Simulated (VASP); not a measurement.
# BaHg (Cmmm) in VASP: further runs, part 2 of 2

VASP 6.6.1.

## Step 3: Single point, PBEsol

Contents of INCAR:

```
PREC = Accurate ; ENCUT = 520
EDIFF = 1E-6 ; ISMEAR = 0
SIGMA = 0.1 ; LREAL = False
LASPH = True ; NELM = 80
ALGO = Normal ; ISIF = 2
LWAVE = False ; LCHARG = True
GGA = PS ; LELF = True
LVHAR = True ; NBANDS = 18
```

Contents of KPOINTS:

```
regular mesh
0
Gamma
  8 8 8
```

Contents of POSCAR:

```
BaHg
1.0
    4.1787600000      0.0208938000      0.0000000000
    0.0208938000      4.1787600000      0.0000000000
    0.0000000000      0.0000000000      4.1787600000
Ba Hg
1 1
Direct
    0.0000000000      0.0000000000      0.0000000000
    0.5000000000      0.5000000000      0.5000000000
```

Potentials or basis: VASP PAW PBE potentials, release 64 (Ba_sv, Hg).

The run is started by

```bash
$ cat potpaw_PBE.64/Ba_sv/POTCAR potpaw_PBE.64/Hg/POTCAR > POTCAR
$ mpirun -np 1 vasp_std > vasp.out
```

OUTCAR:

```text
PREC = Accurate
   ENCUT = 520
   EDIFF = 1E-6
   ISMEAR = 0
   LREAL = False
   LASPH = True
   NELM = 80
   ISIF = 2
   GGA = PS

 ion  position               nearest neighbor table
   1  0.000  0.000  0.000-   2 3.61   2 3.61   2 3.61   2 3.61   2 3.63   2 3.63   2 3.63   2 3.63

   2  0.500  0.500  0.500-   1 3.61   1 3.61   1 3.61   1 3.61   1 3.63   1 3.63   1 3.63   1 3.63

  LATTYP: Found a base centered orthorhombic cell.
 ALAT       =     5.8801107706
 B/A-ratio  =     1.0100502513
 C/A-ratio  =     0.7106600816

  Lattice vectors:

 A1 = (  -0.0208938000,  -4.1787600000,   0.0000000000)
 A2 = (   4.1787600000,   0.0208938000,   0.0000000000)
 A3 = (   0.0000000000,   0.0000000000,   4.1787600000)

Analysis of symmetry for initial positions (statically):
=====================================================================
 Subroutine PRICEL returns:
 Original cell was already a primitive cell.

 Routine SETGRP: Setting up the symmetry group for a
 base centered orthorhombic supercell.

 Subroutine GETGRP returns: Found  8 space group operations
 (whereof  8 operations were pure point group operations)
 out of a pool of  8 trial point group operations.

The static configuration has the point symmetry D_2h.

Analysis of symmetry for dynamics (positions and initial velocities):
=====================================================================
 Subroutine PRICEL returns:
 Original cell was already a primitive cell.

 Routine SETGRP: Setting up the symmetry group for a
 base centered orthorhombic supercell.

 Subroutine GETGRP returns: Found  8 space group operations
 (whereof  8 operations were pure point group operations)
 out of a pool of  8 trial point group operations.

The dynamic configuration has the point symmetry D_2h.

 Subroutine INISYM returns: Found  8 space group operations
 (whereof  8 operations are pure point group operations),
 and found     1 'primitive' translations

----------------------------------------------------------------------------------------

                                     Primitive cell

  volume of cell :      72.9678

  direct lattice vectors                    reciprocal lattice vectors
     4.178760000  0.020893800  0.000000000     0.239311423 -0.001196557  0.000000000
     0.020893800  4.178760000  0.000000000    -0.001196557  0.239311423  0.000000000
     0.000000000  0.000000000  4.178760000     0.000000000  0.000000000  0.239305440

  length of vectors
     4.178812234  4.178812234  4.178760000     0.239314414  0.239314414  0.239305440

  position of ions in fractional coordinates (direct lattice)
     0.000000000  0.000000000  0.000000000
     0.500000000  0.500000000  0.500000000

  ion indices of the primitive-cell ions
   primitive index   ion index
                 1           1
                 2           2

----------------------------------------------------------------------------------------

 KPOINTS: regular mesh

Automatic generation of k-mesh.
 Grid dimensions read from file:
 generate k-points for:    8    8    8

 Generating k-lattice:

  Cartesian coordinates                     Fractional coordinates (reciprocal lattice)
     0.029913928 -0.000149570  0.000000000     0.125000000 -0.000000000  0.000000000
    -0.000149570  0.029913928  0.000000000    -0.000000000  0.125000000  0.000000000
     0.000000000  0.000000000  0.029913180     0.000000000  0.000000000  0.125000000

  Length of vectors
     0.029914302  0.029914302  0.029913180

  Shift w.r.t. Gamma in fractional coordinates (k-lattice)
     0.000000000  0.000000000  0.000000000

 Subroutine IBZKPT returns following result:
 ===========================================

 Found    105 irreducible k-points:

 Following reciprocal coordinates:
            Coordinates               Weight
  0.000000  0.000000  0.000000      1.000000
  0.125000 -0.000000  0.000000      4.000000
  0.250000 -0.000000  0.000000      4.000000
  0.375000 -0.000000  0.000000      4.000000
  0.500000 -0.000000  0.000000      2.000000
  0.125000  0.125000  0.000000      2.000000
[... 16 lines left out ...]
  0.125000 -0.000000  0.125000      8.000000
  0.250000 -0.000000  0.125000      8.000000
 [... further k-points ...]
   k-points           NKPTS =    105   k-points in BZ     NKDIM =    105   number of bands    NBANDS=     18
   number of dos      NEDOS =    301   number of ions     NIONS =      2
   total plane-waves  NPLWV =  32768
   dimension x,y,z NGX =    32 NGY =   32 NGZ =   32
   dimension x,y,z NGXF=    64 NGYF=   64 NGZF=   64
   ions per type =               1   1
   NGX,Y,Z   is equivalent  to a cutoff of  12.73, 12.73, 12.73 a.u.
   NGXF,Y,Z  is equivalent  to a cutoff of  25.46, 25.46, 25.46 a.u.
 SYSTEM =  unknown system
   PREC   = accura    normal or accurate (medium, high low for compatibility)
   ISTART =      0    job   : 0-new  1-cont  2-samecut
   ICHARG =      2    charge: 1-file 2-atom 10-const
   ISPIN  =      1    spin polarized calculation?
   LNONCOLLINEAR =      F non collinear calculations
   LSORBIT =      F    spin-orbit coupling
   LASPH  =      T    aspherical Exc in radial PAW
   ENCUT  =  520.0 eV  38.22 Ry    6.18 a.u.   7.77  7.77  7.77*2*pi/ulx,y,z
   NELM   =     80;   NELMIN=  2; NELMDL= -5     # of ELM steps
   EDIFF  = 0.1E-05   stopping-criterion for ELM
   LREAL  =      F    real-space projection
   EDIFFG = 0.1E-04   stopping-criterion for IOM
   NSW    =      0    number of steps for IOM
   IBRION =     -1    ionic relax: 0-MD 1-quasi-New 2-CG
   NFREE  =      0    steps in history (QN), initial steepest desc. (CG)
   ISIF   =      2    stress and relaxation
   ISYM   =      2    0-nonsym 1-usesym 2-fastsym
   POTIM  = 0.5000    time-step for ionic-motion
   TEBEG  =    0.0;   TEEND  =   0.0 temperature during run
   PSTRESS=    0.0 pullay stress
   NELECT =      22.0000    total number of electrons
   NUPDOWN=      -1.0000    fix difference up-down
   EMIN   =  10.00;   EMAX   =-10.00  energy-range for DOS
   EFERMI =   0.00;   METHOD = LEGACY
   ISMEAR =     0;   SIGMA  =   0.10  broadening in eV -4-tet -1-fermi 0-gaus
   EFERMI_NEDOS =   21; number of points for ismear=-14 and -15
   IALGO  =     38    algorithm
   IMIX   =      4    mixing-type and parameters
     AMIX     =   0.40;   BMIX     =  1.00
     AMIX_MAG =   1.60;   BMIX_MAG =  1.00
  volume/ion in A,a.u.               =      36.48       246.21
  Fermi-wavevector in a.u.,A,eV,Ry     =   1.097755  2.074455 16.395906  1.205065
  Thomas-Fermi vector in A             =   2.234120
   LORBIT       =      0    0 simple, 1 ext, 2 COOP (PROOUT), +10 PAW based schemes
   GGA     = PS    functional components
   LHFCALC =     F    Hartree Fock is set to
   AEXX    =    0.0000 exact exchange contribution
   IVDW    =     0    specifies the selected vdW correction
   LEPSILON=     F    determine dielectric tensor
   LRPA    =     F    only Hartree local field effects (RPA)
 non-spin polarized calculation
 Gauss-broadening in eV      SIGMA  =   0.10
  energy-cutoff  :      520.00
  volume of cell :       72.97
 maximum number of plane-waves:      1990
   NGX = 15   NGY = 15   NGZ = 15

 number of electron      21.9999999 magnetization

 Free energy of the ion-electron system (eV)
  ---------------------------------------------------
  ext. energy  EPLUGINS =         0.00000000
  ---------------------------------------------------
  free energy    TOTEN  =        -3.80528607 eV

  energy without entropy =       -3.79744539  energy(sigma->0) =       -3.80136573

 E-fermi :   2.4510     XC(G=0):  -9.2221

 val. band max:        2.4334214149   @ k =   0.2500   0.1250   0.0000
 cond. band min:       2.5192462948   @ k =  -0.2500   0.2500   0.1250
 fundamental gap:      0.0858248799
 Fermi energy:         2.4509809180

 k-point     1 :       0.0000    0.0000    0.0000
  band No.  band energies     occupation
      1     -25.9436      2.00000
      2     -10.9477      2.00000
      3     -10.9447      2.00000
      4     -10.9417      2.00000
      5      -4.7123      2.00000
      6      -4.7122      2.00000
[... 10 lines left out ...]
     17       7.2614      0.00000
     18       7.2660      0.00000
[... 463 lines left out ...]
 k-point    24 :       0.2500   -0.0000    0.1250
  band No.  band energies     occupation
      1     -25.9218      2.00000
      2     -11.2241      2.00000
      3     -11.0058      2.00000
      4     -10.9206      2.00000
      5      -4.6635      2.00000
      6      -4.5635      2.00000
[... 10 lines left out ...]
     17       8.0771      0.00000
     18       9.5706      0.00000

 [... further k-points ...]

------------------------ aborting loop because EDIFF is reached ----------------------------------------

  FORCE on cell =-STRESS in cart. coord.  units (eV):
  Direction    XX          YY          ZZ          XY          YZ          ZX
  --------------------------------------------------------------------------------------
  -------------------------------------------------------------------------------------
  Total       -0.5795771     -0.5795771     -0.5793589     -0.0733712      0.0000000      0.0000000
  in kB      -12.7259543    -12.7259543    -12.7211646     -1.6110353      0.0000000      0.0000000
  external PRESSURE =     -12.7243578 kB  Pullay stress =       0.0000000 kB

 VOLUME and BASIS-vectors are now :
 -----------------------------------------------------------------------------
  energy-cutoff  :      520.00
  volume of cell :       72.97
      direct lattice vectors                 reciprocal lattice vectors
     4.178760000  0.020893800  0.000000000     0.239311423 -0.001196557  0.000000000
     0.020893800  4.178760000  0.000000000    -0.001196557  0.239311423  0.000000000
     0.000000000  0.000000000  4.178760000     0.000000000  0.000000000  0.239305440

 POSITION                                       TOTAL-FORCE (eV/Angst)
 -----------------------------------------------------------------------------------
      0.00000      0.00000      0.00000         0.000000      0.000000      0.000000
      2.09983      2.09983      2.08938        -0.000000      0.000000      0.000000
 -----------------------------------------------------------------------------------
    total drift:                                0.000000      0.000000     -0.000000

  FREE ENERGIE OF THE ION-ELECTRON SYSTEM (eV)
  ---------------------------------------------------
  free  energy   TOTEN  =        -3.8052860723 eV

  energy  without entropy=       -3.7974453928  energy(sigma->0) =       -3.80136573
```

OSZICAR:

```text
N       E                     dE             d eps       ncg     rms          rms(c)
DAV:   1     0.146358669643E+03    0.14636E+03   -0.10241E+04  3780   0.110E+03
DAV:   2     0.288675312143E+01   -0.14347E+03   -0.13702E+03  4338   0.251E+02
DAV:   3    -0.395453180360E+01   -0.68413E+01   -0.67632E+01  4978   0.544E+01
DAV:   4    -0.406999332194E+01   -0.11546E+00   -0.11532E+00  4724   0.572E+00
DAV:   5    -0.407197112017E+01   -0.19778E-02   -0.19772E-02  4736   0.601E-01    0.373E+00
DAV:   6    -0.381633110590E+01    0.25564E+00   -0.84943E-01  4096   0.655E+00    0.195E+00
DAV:   7    -0.380811103736E+01    0.82201E-02   -0.43162E-02  4258   0.115E+00    0.119E+00
DAV:   8    -0.380525740871E+01    0.28536E-02   -0.61343E-03  4312   0.752E-01    0.131E-01
DAV:   9    -0.380525972381E+01   -0.23151E-05   -0.32905E-04  4616   0.137E-01    0.469E-02
DAV:  10    -0.380528320448E+01   -0.23481E-04   -0.56563E-05  5256   0.493E-02    0.829E-03
DAV:  11    -0.380528613698E+01   -0.29325E-05   -0.61521E-06  4174   0.143E-02    0.353E-03
DAV:  12    -0.380528607233E+01    0.64650E-07   -0.80069E-07  2532   0.553E-03
   1 F= -.38052861E+01 E0= -.38013657E+01  d E =-.784068E-02
```

stdout:

```text
POSCAR found type information on POSCAR BaHg
 POSCAR found :  2 types and       2 ions
 scaLAPACK will be used
 -----------------------------------------------------------------------------
|                                                                             |
|                                                                             |
|     You enforced a specific xc type in the INCAR file but a different       |
|     I HOPE YOU KNOW WHAT YOU ARE DOING!                                     |
|                                                                             |
 -----------------------------------------------------------------------------

 LDA part: xc-table for (Slater+PW92), standard interpolation
 POSCAR, INCAR and KPOINTS ok, starting setup
 FFT: planning ... GRIDC
 FFT: planning ... GRID_SOFT
 FFT: planning ... GRID
 WAVECAR not read
 entering main loop
```

Run time: 94 s. Hardware: 1 thread of Intel Xeon 8259CL, shared host; peak memory 0.28 GiB.

Results:

```yaml
Free_energy: -3.8053 eV
Pressure: -1.3 GPa
Band_gap_on_the_k_mesh: zero (bands 11 and 12 overlap by 2.06 eV)
```

Levels at points of the mesh, in eV from the Fermi level:
```
           k point  band 8  band 9  band 10  band 11  band 12  band 13  band 14  band 15
(0.00, 0.00, 0.00)   -6.95   -6.94    -6.14     0.82     0.82     3.90     3.91     3.92
(0.50, 0.00, 0.00)   -6.92   -6.90    -4.26    -1.98     0.97     1.59     1.60     4.76
(0.50, 0.50, 0.00)   -7.04   -6.76    -4.45     0.60     0.67     1.19     3.42     3.45
(0.00, 0.00, 0.50)   -6.92   -6.90    -4.26    -1.98     0.98     1.56     1.63     4.75
(0.50, 0.00, 0.50)   -7.05   -6.76    -4.45     0.63     0.63     1.19     3.43     3.44
(0.50, 0.50, 0.50)   -6.75   -6.75    -2.97    -1.21    -1.19    -1.18     5.83     5.88
```

Caveat: the PAW data sets were made with another functional, which shifts forces and pressure a little; spin-orbit coupling is left out, which moves the levels of the heavy elements.

The gap in the log of VASP goes by the Fermi energy; the results here count the filled bands.